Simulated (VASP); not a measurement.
TiCd:

```
Cd Ti
1.0
     2.90400    0.00000    0.00000
     0.00000    2.90400    0.00000
     0.00000    0.00000    8.95400
Cd Ti
2 2
Cartesian
  1.4520 0.0000 7.7900
  0.0000 1.4520 1.1640
  1.4520 0.0000 3.5100
  0.0000 1.4520 5.4440
```

| Property | Result |
| --- | --- |
| Program | VASP 6.6.1 |
| Task | relaxation of cell and atoms |
| Functional | r2SCAN |
| Potentials or basis | VASP PAW PBE potentials, release 64 (Cd, Ti_sv) |
| Cutoff | 600 eV |
| k mesh | 9 × 9 × 3 |
| Occupations | methfessel-paxton, width 0.1 eV |
| Spin | no spin polarisation |

At the start: pressure -0.2 GPa; volume 18.88 Å³/atom.

Task: How do energy, volume and symmetry change on relaxing?

Result: Over 9 steps the energy falls by 2.7 meV/atom and the volume is 18.86 Å³/atom (-0.1 %); space group P4/nmm (No. 129, to 0.05 Å).

Step by step:
| step | energy change (eV) | largest force (eV/Å) | pressure (GPa) | volume (Å³) |
| --- | --- | --- | --- | --- |
| 1 | 0.0000 | 0.2173 | -0.20 | 75.51 |
| 2 | -0.0053 | 0.1487 | 0.08 | 75.25 |
| 3 | -0.0086 | 0.0329 | 0.61 | 74.81 |
| 4 | -0.0095 | 0.0966 | -0.42 | 75.67 |
| 5 | -0.0100 | 0.0745 | -0.03 | 75.36 |
| 6 | -0.0105 | 0.0391 | -0.02 | 75.41 |
| 7 | -0.0107 | 0.0060 | 0.00 | 75.48 |
| 8 | -0.0107 | 0.0059 | -0.01 | 75.48 |
| 9 | -0.0107 | 0.0028 | 0.01 | 75.45 |

Final structure:
```
CELL_PARAMETERS angstrom
2.88541 0.00000 0.00000
0.00000 2.88541 0.00000
0.00000 0.00000 9.06262
ATOMIC_POSITIONS crystal
Cd 0.50000 0.00000 0.86581
Cd 0.00000 0.50000 0.13419
Ti 0.50000 0.00000 0.39222
Ti 0.00000 0.50000 0.60778
```

Caveat: the PAW data sets were made with another functional, which shifts forces and pressure a little.

Time and hardware: the r2SCAN cell relaxation behind this (4 atoms in its input) took 25 min of wall time on one MPI rank of Intel Xeon Platinum 8488C (Sapphire Rapids). Command: `mpirun -np 1 vasp_std > vasp.out`. The host was shared with other jobs.
